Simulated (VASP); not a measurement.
## Zr2P3S: equation of state with PBE

Crystal: Zr2P3S.

```
Zr S P
1.0
     3.60458    0.00000    0.00000
     0.00000    3.60458    0.00000
     0.00000    0.00000    7.84508
Zr S P
2 1 3
Direct
  0.00000 0.00000 0.73394
  0.50000 0.50000 0.26656
  0.50000 0.50000 0.62362
  0.00000 0.00000 0.37926
  0.00000 0.50000 0.99831
  0.50000 0.00000 0.99831
```

The cell comes from a database or a generator and needn't be the stable form of this composition.

```json
{"Program": "VASP 6.6.1", "Task": "equation of state", "Functional": "PBE", "Potentials or basis": "VASP PAW PBE potentials, release 64 (Zr_sv, S, P)", "Cutoff": "520 eV", "k mesh": "7 × 7 × 4", "Occupations": "fermi-dirac, width 0.05 eV", "Spin": "no spin polarisation"}
```

```
Equilibrium volume                        : 16.97 Å³/atom
Bulk modulus at fixed shape and positions : 130 GPa
Pressure derivative of the bulk modulus   : 4.1
```

Energy against volume, from the lowest point:
| volume (Å³/atom) | energy (meV/atom) |
| --- | --- |
| 15.969 | 26.21 |
| 16.309 | 10.98 |
| 16.649 | 2.46 |
| 16.989 | 0.00 |
| 17.328 | 3.01 |
| 17.668 | 10.96 |
| 18.008 | 23.36 |

All runs of the series together: 14 min on 1 thread of Intel(R) Xeon(R) Platinum 8259CL CPU @ 2.50GHz (Skylake/Cascade Lake), on a shared host.

Caveat: the cell was scaled at fixed shape and fractional positions, which overstates the stiffness of a crystal with free parameters, most of all of layers and chains.
